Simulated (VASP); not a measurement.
Ag3SI, 5 atoms in the cell. Symmetry: Pm-3m, No. 221, cubic system. The conventional cell has a = 4.890 Å, b = 4.890 Å, c = 4.890 Å, α = 90.00°, β = 90.00°, γ = 90.00°. Ag (site symmetry 4/mmm) has 2 S at 2.44 Å as nearest neighbours. Around S (site symmetry m-3m) lie 6 Ag at 2.44 Å. I (site symmetry m-3m) is surrounded by 12 Ag at 3.46 Å. 

| Property | Result |
| --- | --- |
| Program | VASP 6.6.1 |
| Task | single point |
| Functional | PBEsol |
| Potentials or basis | VASP PAW PBE potentials, release 64 (Ag, S, I) |
| Cutoff | 520 eV |
| k mesh | 6 × 6 × 6 |
| Occupations | gaussian, width 0.05 eV |
| Spin | no spin polarisation |
| Dipole correction | no |
| Further INCAR settings | ALGO = Normal; EDIFF = 1e-06; NBANDS = 31 |

Potentials or basis: VASP PAW PBE potentials, release 64 (Ag, S, I).

Run with:

```sh
$ cat potpaw_PBE.64/Ag/POTCAR potpaw_PBE.64/S/POTCAR potpaw_PBE.64/I/POTCAR > POTCAR
$ mpirun -np 1 vasp_std > vasp.out
```

Hardware: 1 thread of Intel(R) Xeon(R) Platinum 8488C (Sapphire Rapids) (shared host).

How long does it take, and how much memory?

Wall time 53 s on 1 thread of Intel(R) Xeon(R) Platinum 8488C (Sapphire Rapids), with other jobs on the host, peak memory 0.24 GiB. Counts: scf iterations 13, k points 20.
